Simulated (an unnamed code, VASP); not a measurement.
# Si3N4: VASP beside the unnamed code, part 2 of 3

One calculation is typed for both programs; each brings its own data sets. How far apart do they land? The cell is taken from a series of runs on this material, whose earlier steps may have relaxed, scaled, displaced or heated it; both programs get it as it stands.

VASP 6.6.1 and the unnamed code.

So far: Set-up; the unnamed code: dielectric response, PBE.

## 3. VASP: dielectric response, PBE

Level of this step: PBE; plane waves and PAW (Si, N) (VASP).

The same cell, functional and mesh now go to VASP, with its own data sets.

Lines of VASP's logs that name or quote its potential files are left out.

INCAR

```
SYSTEM = Si3N4
PREC = Accurate
ENCUT = 520
EDIFF = 1E-08
NELM = 120
ISMEAR = 0
SIGMA = 0.01
LREAL = .FALSE.
ALGO = Normal
GGA = PE
NBANDS = 46
LORBIT = 11
LWAVE = .FALSE.
LCHARG = .FALSE.
ISIF = 2
LEPSILON = .TRUE.
LASPH = .TRUE.
GGA_COMPAT = .FALSE.
EFERMI = MIDGAP
KPAR = 4
```

POSCAR

```
Si3N4
1.0
   -3.2373500000      3.2373500000      3.2373500000
    3.2373500000     -3.2373500000      3.2373500000
    3.2373500000      3.2373500000     -3.2373500000
Si N
6 8
Direct
    0.2500000000      0.1250000000      0.8750000000
    0.8750000000      0.2500000000      0.1250000000
    0.7500000000      0.3750000000      0.6250000000
    0.6250000000      0.7500000000      0.3750000000
    0.1250000000      0.8750000000      0.2500000000
    0.3750000000      0.6250000000      0.7500000000
    0.5628000000      0.5628000000      0.5628000000
    0.4372000000      0.5000000000      0.0000000000
    0.5000000000      0.0000000000      0.9372000000
    0.0000000000      0.4372000000      0.5000000000
    0.9372000000      0.5000000000      0.0000000000
    0.0628000000      0.0628000000      0.0628000000
    0.0000000000      0.9372000000      0.5000000000
    0.5000000000      0.0000000000      0.4372000000
```

KPOINTS

```
Automatic mesh
0
Gamma
6 6 6
0 0 0
```

PAW data sets: Si and N (PBE family, release 64).

On the command line:

```console
$ mpirun -np 4 vasp_std
```

What it wrote:

```text
[banner, memory and clock lines left out]
running    4 mpi-ranks, on    1 nodes
 distrk:  each k-point on    1 cores,    4 groups
 distr:  one band on    1 cores,    1 groups

 POSCAR found type information on POSCAR SiN
 POSCAR found :  2 types and      14 ions
 LDA part: xc-table for (Slater+PW92), standard interpolation
 POSCAR, INCAR and KPOINTS ok, starting setup
 FFT: planning ... GRIDC
 FFT: planning ... GRID_SOFT
 FFT: planning ... GRID
 WAVECAR not read
 entering main loop
       N       E                     dE             d eps       ncg     rms          rms(c)
DAV:   1     0.252775301413E+03    0.25278E+03   -0.31384E+04  1472   0.129E+03
DAV:   2    -0.109284276779E+03   -0.36206E+03   -0.34323E+03  1886   0.271E+02
DAV:   3    -0.129069426544E+03   -0.19785E+02   -0.19643E+02  1904   0.647E+01
DAV:   4    -0.129309733268E+03   -0.24031E+00   -0.23965E+00  1832   0.778E+00
DAV:   5    -0.129314266880E+03   -0.45336E-02   -0.45300E-02  1800   0.987E-01    0.286E+01
DAV:   6    -0.113229226253E+03    0.16085E+02   -0.56028E+01  1792   0.297E+01    0.128E+01
DAV:   7    -0.113190307284E+03    0.38919E-01   -0.29626E+00  1868   0.704E+00    0.618E+00
DAV:   8    -0.113147006742E+03    0.43301E-01   -0.15100E-01  1748   0.187E+00    0.198E+00
DAV:   9    -0.113145431118E+03    0.15756E-02   -0.33267E-02  1816   0.914E-01    0.329E-01
DAV:  10    -0.113146511097E+03   -0.10800E-02   -0.27978E-03  1768   0.223E-01    0.122E-01
DAV:  11    -0.113146598197E+03   -0.87100E-04   -0.44482E-04  1692   0.106E-01    0.328E-02
DAV:  12    -0.113146600362E+03   -0.21645E-05   -0.13852E-05  1814   0.211E-02    0.114E-02
DAV:  13    -0.113146601995E+03   -0.16333E-05   -0.30508E-06  1676   0.855E-03    0.284E-03
DAV:  14    -0.113146602148E+03   -0.15328E-06   -0.20907E-07  1860   0.218E-03    0.145E-03
DAV:  15    -0.113146602215E+03   -0.66644E-07   -0.75249E-08  1660   0.133E-03    0.423E-04
DAV:  16    -0.113146602217E+03   -0.19045E-08   -0.32451E-09  1218   0.275E-04
   1 F= -.11314660E+03 E0= -.11314660E+03  d E =0.000000E+00
 Linear response reoptimize wavefunctions to high precision
DAV:   1    -0.113146602208E+03    0.93260E-08   -0.45310E-10  1052   0.117E-04
DAV:   2    -0.113146602208E+03   -0.20009E-10   -0.49330E-11  1004   0.368E-05
 Linear response G [H, r] |phi>, progress :
  Direction:   1
       N       E                     dE             d eps       ncg     rms
RMM:   1    -0.291651659492E+03   -0.29165E+03   -0.13787E+01  3648   0.933E+01
RMM:   2    -0.233521431222E+03    0.58130E+02   -0.25532E+01  2506   0.242E+01
RMM:   3    -0.233851273903E+03   -0.32984E+00   -0.51450E-01  2636   0.286E+00
RMM:   4    -0.233863674829E+03   -0.12401E-01   -0.13856E-02  2712   0.485E-01
RMM:   5    -0.233863844346E+03   -0.16952E-03    0.27761E-04  2764   0.954E-02
RMM:   6    -0.233863868631E+03   -0.24285E-04    0.10165E-03  2801   0.238E-02
RMM:   7    -0.233863880635E+03   -0.12004E-04    0.93413E-04  2845   0.101E-02
RMM:   8    -0.233863882816E+03   -0.21817E-05    0.92544E-04  2847   0.755E-03
RMM:   9    -0.233863883973E+03   -0.11570E-05    0.78461E-04  2878   0.714E-03
RMM:  10    -0.233863890125E+03   -0.61519E-05    0.52868E-04  2747   0.705E-03
RMM:  11    -0.233863887625E+03    0.24999E-05   -0.82949E-04  2704   0.704E-03
 Linear response G [H, r] |phi>, progress :
  Direction:   2
       N       E                     dE             d eps       ncg     rms
RMM:   1    -0.293614944018E+03   -0.29361E+03   -0.10448E+01  3703   0.938E+01
RMM:   2    -0.233670545498E+03    0.59944E+02   -0.26401E+01  2504   0.246E+01
RMM:   3    -0.233931241366E+03   -0.26070E+00   -0.55081E-01  2608   0.291E+00
RMM:   4    -0.233941804323E+03   -0.10563E-01   -0.95988E-03  2725   0.491E-01
RMM:   5    -0.233942606989E+03   -0.80267E-03   -0.18543E-03  2776   0.968E-02
RMM:   6    -0.233942816973E+03   -0.20998E-03   -0.29525E-03  2815   0.242E-02
RMM:   7    -0.233942865825E+03   -0.48852E-04   -0.33944E-03  2851   0.101E-02
RMM:   8    -0.233942880202E+03   -0.14377E-04   -0.35931E-03  2850   0.750E-03
RMM:   9    -0.233942884293E+03   -0.40913E-05   -0.33007E-03  2902   0.711E-03
RMM:  10    -0.233942900629E+03   -0.16336E-04   -0.30023E-03  2759   0.703E-03
RMM:  11    -0.233942811032E+03    0.89597E-04    0.12296E-03  2707   0.703E-03
 Linear response G [H, r] |phi>, progress :
  Direction:   3
       N       E                     dE             d eps       ncg     rms
RMM:   1    -0.292315241248E+03   -0.29232E+03   -0.13551E+01  3696   0.935E+01
RMM:   2    -0.233166486993E+03    0.59149E+02   -0.25172E+01  2496   0.244E+01
RMM:   3    -0.233498195611E+03   -0.33171E+00   -0.48108E-01  2612   0.287E+00
RMM:   4    -0.233513861106E+03   -0.15665E-01    0.67776E-03  2721   0.487E-01
RMM:   5    -0.233515341664E+03   -0.14806E-02    0.85198E-03  2769   0.968E-02
RMM:   6    -0.233515495082E+03   -0.15342E-03    0.80655E-03  2806   0.245E-02
RMM:   7    -0.233515536510E+03   -0.41428E-04    0.76951E-03  2844   0.105E-02
RMM:   8    -0.233515541449E+03   -0.49387E-05    0.74873E-03  2849   0.782E-03
RMM:   9    -0.233515542281E+03   -0.83232E-06    0.76318E-03  2894   0.742E-03
RMM:  10    -0.233515558312E+03   -0.16031E-04    0.73300E-03  2754   0.734E-03
RMM:  11    -0.233515613566E+03   -0.55254E-04    0.75461E-03  2711   0.732E-03
[...]
RMM:   1    -0.139247729507E+01   -0.13925E+01   -0.48590E+00  2796   0.389E+00
RMM:   2    -0.143978323625E+01   -0.47306E-01   -0.26537E-02  2526   0.605E-01
RMM:   3    -0.144033931552E+01   -0.55608E-03   -0.58106E-04  2625   0.722E-02
RMM:   4    -0.144035772738E+01   -0.18412E-04   -0.24896E-05  2690   0.130E-02
RMM:   5    -0.144035848138E+01   -0.75400E-06   -0.18902E-06  2737   0.283E-03
RMM:   6    -0.144035853563E+01   -0.54256E-07   -0.57705E-07  2535   0.901E-04
RMM:   7    -0.144035854142E+01   -0.57832E-08   -0.51129E-07  2273   0.533E-04
RMM:   8    -0.144035854163E+01   -0.21287E-09   -0.49389E-07  2149   0.463E-04
RMM:   9    -0.144035854065E+01    0.98109E-09   -0.55545E-07  2086   0.453E-04
RMM:  10    -0.144035853972E+01    0.92746E-09   -0.10552E-06  2087   0.452E-04
RMM:  11    -0.144035854134E+01   -0.16166E-08   -0.99236E-08  2089   0.453E-04
 change of polarisation eV/A/(eV/A) component  2 :     0.109     2.881    -0.357
 dielectric tensor                  component  2 :     0.145     4.841    -0.476
 Linear response to external field (no local field effect), progress :
  Direction:   3
       N       E                     dE             d eps       ncg     rms          rms(c)
RMM:   1    -0.138207967658E+01   -0.13821E+01   -0.48010E+00  2799   0.388E+00
RMM:   2    -0.142712792636E+01   -0.45048E-01   -0.26051E-02  2521   0.601E-01
RMM:   3    -0.142766929316E+01   -0.54137E-03   -0.58478E-04  2623   0.721E-02
RMM:   4    -0.142768797205E+01   -0.18679E-04   -0.25422E-05  2687   0.130E-02
RMM:   5    -0.142768874457E+01   -0.77252E-06   -0.22695E-06  2720   0.284E-03
RMM:   6    -0.142768879883E+01   -0.54261E-07   -0.88650E-07  2541   0.911E-04
RMM:   7    -0.142768880278E+01   -0.39428E-08   -0.79914E-07  2253   0.546E-04
RMM:   8    -0.142768880299E+01   -0.21687E-09   -0.80291E-07  2152   0.477E-04
RMM:   9    -0.142768879879E+01    0.42075E-08   -0.33507E-07  2080   0.467E-04
RMM:  10    -0.142768880203E+01   -0.32457E-08   -0.69143E-07  2089   0.467E-04
RMM:  11    -0.142768880320E+01   -0.11667E-08    0.26782E-07  2095   0.467E-04
 change of polarisation eV/A/(eV/A) component  3 :    -0.153    -0.357     2.855
 dielectric tensor                  component  3 :    -0.204    -0.476     4.807
 Linear response to external field, progress :
  Direction:   1
       N       E                     dE             d eps       ncg     rms          rms(c)
RMM:   1    -0.138644387181E+01   -0.13864E+01   -0.48252E+00  8033   0.388E+00
RMM:   2    -0.143207766619E+01   -0.45634E-01   -0.26226E-02  7229   0.601E-01    0.192E+00
RMM:   3    -0.140988527085E+01    0.22192E-01   -0.31548E-02  7554   0.664E-01    0.115E+00
RMM:   4    -0.147880081125E+01   -0.68916E-01   -0.39086E-02  7620   0.768E-01    0.182E-01
RMM:   5    -0.149160572818E+01   -0.12805E-01   -0.71829E-04  7776   0.129E-01    0.549E-02
RMM:   6    -0.149520015651E+01   -0.35944E-02   -0.10159E-04  7825   0.436E-02    0.143E-02
RMM:   7    -0.149619031681E+01   -0.99016E-03   -0.68130E-06  7854   0.122E-02    0.371E-03
RMM:   8    -0.149634286661E+01   -0.15255E-03   -0.11212E-06  7978   0.350E-03    0.575E-04
RMM:   9    -0.149635404864E+01   -0.11182E-04   -0.42976E-07  8138   0.869E-04    0.126E-04
RMM:  10    -0.149635591559E+01   -0.18670E-05   -0.43430E-07  7914   0.536E-04    0.359E-05
RMM:  11    -0.149635621351E+01   -0.29791E-06   -0.21199E-07  7015   0.439E-04    0.143E-05
RMM:  12    -0.149635564026E+01    0.57324E-06   -0.48410E-07  6522   0.426E-04    0.226E-06
 change of polarisation eV/A/(eV/A) component  1 :     2.759    -0.067    -0.069
 dielectric tensor                  component  1 :     4.679    -0.089    -0.091
 Linear response to external field, progress :
  Direction:   2
       N       E                     dE             d eps       ncg     rms          rms(c)
RMM:   1    -0.138644625944E+01   -0.13864E+01   -0.48252E+00  8034   0.388E+00
RMM:   2    -0.143207796167E+01   -0.45632E-01   -0.26223E-02  7227   0.601E-01    0.192E+00
RMM:   3    -0.140988478550E+01    0.22193E-01   -0.31535E-02  7562   0.664E-01    0.115E+00
RMM:   4    -0.147880069526E+01   -0.68916E-01   -0.39076E-02  7618   0.768E-01    0.182E-01
RMM:   5    -0.149160581956E+01   -0.12805E-01   -0.71710E-04  7792   0.129E-01    0.549E-02
RMM:   6    -0.149519970021E+01   -0.35939E-02   -0.10167E-04  7831   0.436E-02    0.143E-02
RMM:   7    -0.149618964340E+01   -0.98994E-03   -0.69466E-06  7857   0.122E-02    0.371E-03
RMM:   8    -0.149634227310E+01   -0.15263E-03   -0.13114E-06  7982   0.351E-03    0.575E-04
RMM:   9    -0.149635350411E+01   -0.11231E-04   -0.65480E-07  8125   0.879E-04    0.126E-04
RMM:  10    -0.149635532665E+01   -0.18225E-05   -0.56539E-07  7916   0.546E-04    0.358E-05
RMM:  11    -0.149635562001E+01   -0.29336E-06   -0.53587E-07  7005   0.449E-04    0.142E-05
RMM:  12    -0.149635505368E+01    0.56633E-06   -0.58469E-07  6514   0.437E-04    0.223E-06
 change of polarisation eV/A/(eV/A) component  2 :     0.038     2.759    -0.215
 dielectric tensor                  component  2 :     0.051     4.679    -0.287
 Linear response to external field, progress :
  Direction:   3
       N       E                     dE             d eps       ncg     rms          rms(c)
RMM:   1    -0.138649719815E+01   -0.13865E+01   -0.48257E+00  8036   0.388E+00
RMM:   2    -0.143207645279E+01   -0.45579E-01   -0.26236E-02  7229   0.601E-01    0.192E+00
RMM:   3    -0.140988485344E+01    0.22192E-01   -0.31540E-02  7560   0.664E-01    0.115E+00
RMM:   4    -0.147880006498E+01   -0.68915E-01   -0.39077E-02  7622   0.768E-01    0.182E-01
RMM:   5    -0.149160401634E+01   -0.12804E-01   -0.71670E-04  7787   0.129E-01    0.549E-02
RMM:   6    -0.149519906819E+01   -0.35951E-02   -0.10170E-04  7822   0.436E-02    0.143E-02
RMM:   7    -0.149618953510E+01   -0.99047E-03   -0.71117E-06  7859   0.122E-02    0.371E-03
RMM:   8    -0.149634189993E+01   -0.15236E-03   -0.13947E-06  7975   0.352E-03    0.575E-04
RMM:   9    -0.149635302220E+01   -0.11122E-04   -0.75468E-07  8120   0.896E-04    0.126E-04
RMM:  10    -0.149635492019E+01   -0.18980E-05   -0.84952E-07  7926   0.563E-04    0.359E-05
RMM:  11    -0.149635522388E+01   -0.30369E-06   -0.64980E-07  7001   0.466E-04    0.144E-05
RMM:  12    -0.149635465018E+01    0.57369E-06   -0.54061E-07  6535   0.453E-04    0.219E-06
 change of polarisation eV/A/(eV/A) component  3 :    -0.010    -0.148     2.759
 dielectric tensor                  component  3 :    -0.013    -0.197     4.679
 Born effective charges drift removed
```

[end of part 2 of 3]

[Lines on the potential files, build, host, timing and source positions are cut from VASP's logs without a mark.]

[Logs are printed without paths, hosts, clocks, repeated set-up lines and the standing remarks that a program may print on its own settings, such as how far it seeks lower states.]

[Hosts, paths, dates, database ids (printed as entryN), source tags and the programs' standing remarks are cut or masked in the printed files.]

[VASP runs that did not converge can be left out without a line of their own.]
